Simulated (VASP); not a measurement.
# ThPb3 (Pm-3m) in VASP: single point with PBE

Aim: the single point of ThPb3 with PBE.

Everything below comes from runs of VASP 6.6.1. Logs are shortened: lines on timing, memory, paths and dates and some standing lists are left out, and cuts for length are marked.

### Step 1. The structure

It takes space group Pm-3m (No. 221, cubic). The conventional cell has a = 4.855 Å, b = 4.855 Å, c = 4.855 Å, α = 90.00°, β = 90.00°, γ = 90.00°. Around Th (site symmetry m-3m) lie 12 Pb at 3.43 Å. Pb (site symmetry 4/mmm) has 4 Th at 3.43 Å and 8 Pb at 3.43 Å as nearest neighbours.

### Step 2. Single point, PBE

Contents of INCAR:

```
SYSTEM = ThPb3
PREC = Accurate ; ENCUT = 520
EDIFF = 1E-6 ; ISMEAR = -1
SIGMA = 0.05 ; LREAL = .False.
LASPH = .True. ; NELM = 100
ALGO = Fast ; ISIF = 2
LWAVE = .False. ; LCHARG = .False.
GGA = PE ; NBANDS = 35
```

Contents of KPOINTS:

```
regular mesh
0
Gamma
  8 8 8
  0 0 0
```

Contents of POSCAR:

```
ThPb3
1.0
    4.8550000000      0.0000000000      0.0000000000
    0.0000000000      4.8550000000      0.0000000000
    0.0000000000      0.0000000000      4.8550000000
Th Pb
1 3
Direct
    0.0000000000      0.0000000000      0.0000000000
    0.0000000000      0.5000000000      0.5000000000
    0.5000000000      0.0000000000      0.5000000000
    0.5000000000      0.5000000000      0.0000000000
```

Potentials or basis: VASP PAW PBE potentials, release 64 (Th, Pb_d).

On the command line:

```sh
$ cat potpaw_PBE.64/Th/POTCAR potpaw_PBE.64/Pb_d/POTCAR > POTCAR
$ mpirun -np 1 vasp_std > vasp.out
```

OUTCAR:

```text
SYSTEM = ThPb3
   PREC = Accurate
   ENCUT = 520
   EDIFF = 1E-6
   ISMEAR = -1
   LREAL = .False.
   LASPH = .True.
   NELM = 100
   ISIF = 2
   GGA = PE

 ion  position               nearest neighbor table
   1  0.000  0.000  0.000-   2 3.43   3 3.43   4 3.43   2 3.43   3 3.43   2 3.43   4 3.43   2 3.43
                             3 3.43   4 3.43   3 3.43   4 3.43
   2  0.000  0.500  0.500-   1 3.43   3 3.43   4 3.43   1 3.43   4 3.43   1 3.43   3 3.43   1 3.43
                             3 3.43   4 3.43   4 3.43   3 3.43
   3  0.500  0.000  0.500-   1 3.43   2 3.43   4 3.43   1 3.43   4 3.43   2 3.43   4 3.43   4 3.43
                             1 3.43   2 3.43   1 3.43   2 3.43
   4  0.500  0.500  0.000-   1 3.43   2 3.43   3 3.43   2 3.43   3 3.43   1 3.43   3 3.43   3 3.43
                             1 3.43   2 3.43   2 3.43   1 3.43

  LATTYP: Found a simple cubic cell.
 ALAT       =     4.8550000000

  Lattice vectors:

 A1 = (   4.8550000000,   0.0000000000,   0.0000000000)
 A2 = (   0.0000000000,   4.8550000000,   0.0000000000)
 A3 = (   0.0000000000,   0.0000000000,   4.8550000000)

Analysis of symmetry for initial positions (statically):
=====================================================================
 Subroutine PRICEL returns:
 Original cell was already a primitive cell.

 Routine SETGRP: Setting up the symmetry group for a
 simple cubic supercell.

 Subroutine GETGRP returns: Found 48 space group operations
 (whereof 48 operations were pure point group operations)
 out of a pool of 48 trial point group operations.

The static configuration has the point symmetry O_h .

Analysis of symmetry for dynamics (positions and initial velocities):
=====================================================================
 Subroutine PRICEL returns:
 Original cell was already a primitive cell.

 Routine SETGRP: Setting up the symmetry group for a
 simple cubic supercell.

 Subroutine GETGRP returns: Found 48 space group operations
 (whereof 48 operations were pure point group operations)
 out of a pool of 48 trial point group operations.

The dynamic configuration has the point symmetry O_h .

 Subroutine INISYM returns: Found 48 space group operations
 (whereof 48 operations are pure point group operations),
 and found     1 'primitive' translations

----------------------------------------------------------------------------------------

                                     Primitive cell

  volume of cell :     114.4373
[... 93 lines left out ...]
   EDIFF  = 0.1E-05   stopping-criterion for ELM
   LREAL  =      F    real-space projection
   EDIFFG = 0.1E-04   stopping-criterion for IOM
   NSW    =      0    number of steps for IOM
   IBRION =     -1    ionic relax: 0-MD 1-quasi-New 2-CG
   NFREE  =      0    steps in history (QN), initial steepest desc. (CG)
   ISIF   =      2    stress and relaxation
   ISYM   =      2    0-nonsym 1-usesym 2-fastsym
   POTIM  = 0.5000    time-step for ionic-motion
   TEBEG  =    0.0;   TEEND  =   0.0 temperature during run
   PSTRESS=    0.0 pullay stress
   NELECT =      54.0000    total number of electrons
   NUPDOWN=      -1.0000    fix difference up-down
   EMIN   =  10.00;   EMAX   =-10.00  energy-range for DOS
   EFERMI =   0.00;   METHOD = LEGACY
   ISMEAR =    -1;   SIGMA  =   0.05  broadening in eV -4-tet -1-fermi 0-gaus
   EFERMI_NEDOS =   21; number of points for ismear=-14 and -15
   IALGO  =     68    algorithm
   IMIX   =      4    mixing-type and parameters
     AMIX     =   0.40;   BMIX     =  1.00
     AMIX_MAG =   1.60;   BMIX_MAG =  1.00
  volume/ion in A,a.u.               =      28.61       193.07
  Fermi-wavevector in a.u.,A,eV,Ry     =   1.274530  2.408513 22.101680  1.624428
  Thomas-Fermi vector in A             =   2.407293
   LORBIT       =      0    0 simple, 1 ext, 2 COOP (PROOUT), +10 PAW based schemes
   GGA     = PE    functional components
   LHFCALC =     F    Hartree Fock is set to
   AEXX    =    0.0000 exact exchange contribution
   IVDW    =     0    specifies the selected vdW correction
   LEPSILON=     F    determine dielectric tensor
   LRPA    =     F    only Hartree local field effects (RPA)
 non-spin polarized calculation
 RMM-DIIS sequential band-by-band and
  energy-cutoff  :      520.00
  volume of cell :      114.44
 maximum number of plane-waves:      3112
   NGX = 19   NGY = 19   NGZ = 19

 number of electron      54.0000033 magnetization

 Free energy of the ion-electron system (eV)
  ---------------------------------------------------
  ext. energy  EPLUGINS =         0.00000000
  ---------------------------------------------------
  free energy    TOTEN  =       -19.00925414 eV

  energy without entropy =      -18.98085117  energy(sigma->0) =      -18.99505266

 E-fermi :   8.3564     XC(G=0): -10.7394

 val. band max:        8.3520874365   @ k =   0.1250   0.1250   0.0000
 cond. band min:       8.3618098572   @ k =   0.1250   0.0000   0.0000
 fundamental gap:      0.0097224207
 Fermi energy:         8.3564089347

 k-point     1 :       0.0000    0.0000    0.0000
  band No.  band energies     occupation
      1     -31.8407      2.00000
      2      -9.7785      2.00000
      3      -9.7785      2.00000
      4      -9.7785      2.00000
      5      -8.7303      2.00000
      6      -8.7303      2.00000
[... 901 lines left out ...]
     34      10.2425      0.00000
     35      10.4474      0.00000

 [... further k-points ...]

------------------------ aborting loop because EDIFF is reached ----------------------------------------

  FORCE on cell =-STRESS in cart. coord.  units (eV):
  Direction    XX          YY          ZZ          XY          YZ          ZX
  --------------------------------------------------------------------------------------
  -------------------------------------------------------------------------------------
  Total        1.8928938      1.8928938      1.8928938     -0.0000000      0.0000000     -0.0000000
  in kB       26.5014195     26.5014195     26.5014195     -0.0000000      0.0000000     -0.0000000
  external PRESSURE =      26.5014195 kB  Pullay stress =       0.0000000 kB

 VOLUME and BASIS-vectors are now :
 -----------------------------------------------------------------------------
  energy-cutoff  :      520.00
  volume of cell :      114.44
      direct lattice vectors                 reciprocal lattice vectors
     4.855000000  0.000000000  0.000000000     0.205973223  0.000000000  0.000000000
     0.000000000  4.855000000  0.000000000     0.000000000  0.205973223  0.000000000
     0.000000000  0.000000000  4.855000000     0.000000000  0.000000000  0.205973223

 POSITION                                       TOTAL-FORCE (eV/Angst)
 -----------------------------------------------------------------------------------
      0.00000      0.00000      0.00000         0.000000      0.000000      0.000000
      0.00000      2.42750      2.42750         0.000000      0.000000      0.000000
      2.42750      0.00000      2.42750         0.000000      0.000000      0.000000
      2.42750      2.42750      0.00000         0.000000      0.000000      0.000000
 -----------------------------------------------------------------------------------
    total drift:                                0.000000      0.000000      0.000000

  FREE ENERGIE OF THE ION-ELECTRON SYSTEM (eV)
  ---------------------------------------------------
  free  energy   TOTEN  =       -19.0092541367 eV

  energy  without entropy=      -18.9808511749  energy(sigma->0) =      -18.99505266
```

OSZICAR:

```text
N       E                     dE             d eps       ncg     rms          rms(c)
DAV:   1     0.681722341285E+03    0.68172E+03   -0.25820E+04  2450   0.184E+03
DAV:   2     0.734664329748E+02   -0.60826E+03   -0.59534E+03  2462   0.481E+02
DAV:   3    -0.148398756670E+02   -0.88306E+02   -0.86769E+02  3307   0.208E+02
[... 19 lines left out ...]
RMM:  23    -0.190092482543E+02   -0.32335E-05   -0.28338E-05  3113   0.185E-02    0.478E-03
RMM:  24    -0.190092504361E+02   -0.21818E-05   -0.20595E-05  2989   0.158E-02    0.303E-03
RMM:  25    -0.190092520442E+02   -0.16082E-05   -0.15218E-05  2891   0.134E-02    0.743E-04
RMM:  26    -0.190092532430E+02   -0.11988E-05   -0.11172E-05  2715   0.114E-02    0.504E-04
RMM:  27    -0.190092541367E+02   -0.89375E-06   -0.81718E-06  2574   0.101E-02
   1 F= -.19009254E+02 E0= -.18995053E+02  d E =-.284030E-01
```

It took 2.6 min on 1 thread of Intel Xeon Platinum 8488C (Sapphire Rapids), shared host; peak memory 0.3 GiB.

Results:

| Property | Result |
| --- | --- |
| Free energy | -19.0093 eV |
| Pressure | 2.7 GPa |
| Band gap on the k mesh | none (metal or under the smearing width) |

Caveat: spin-orbit coupling is left out, which moves the levels of the heavy elements.
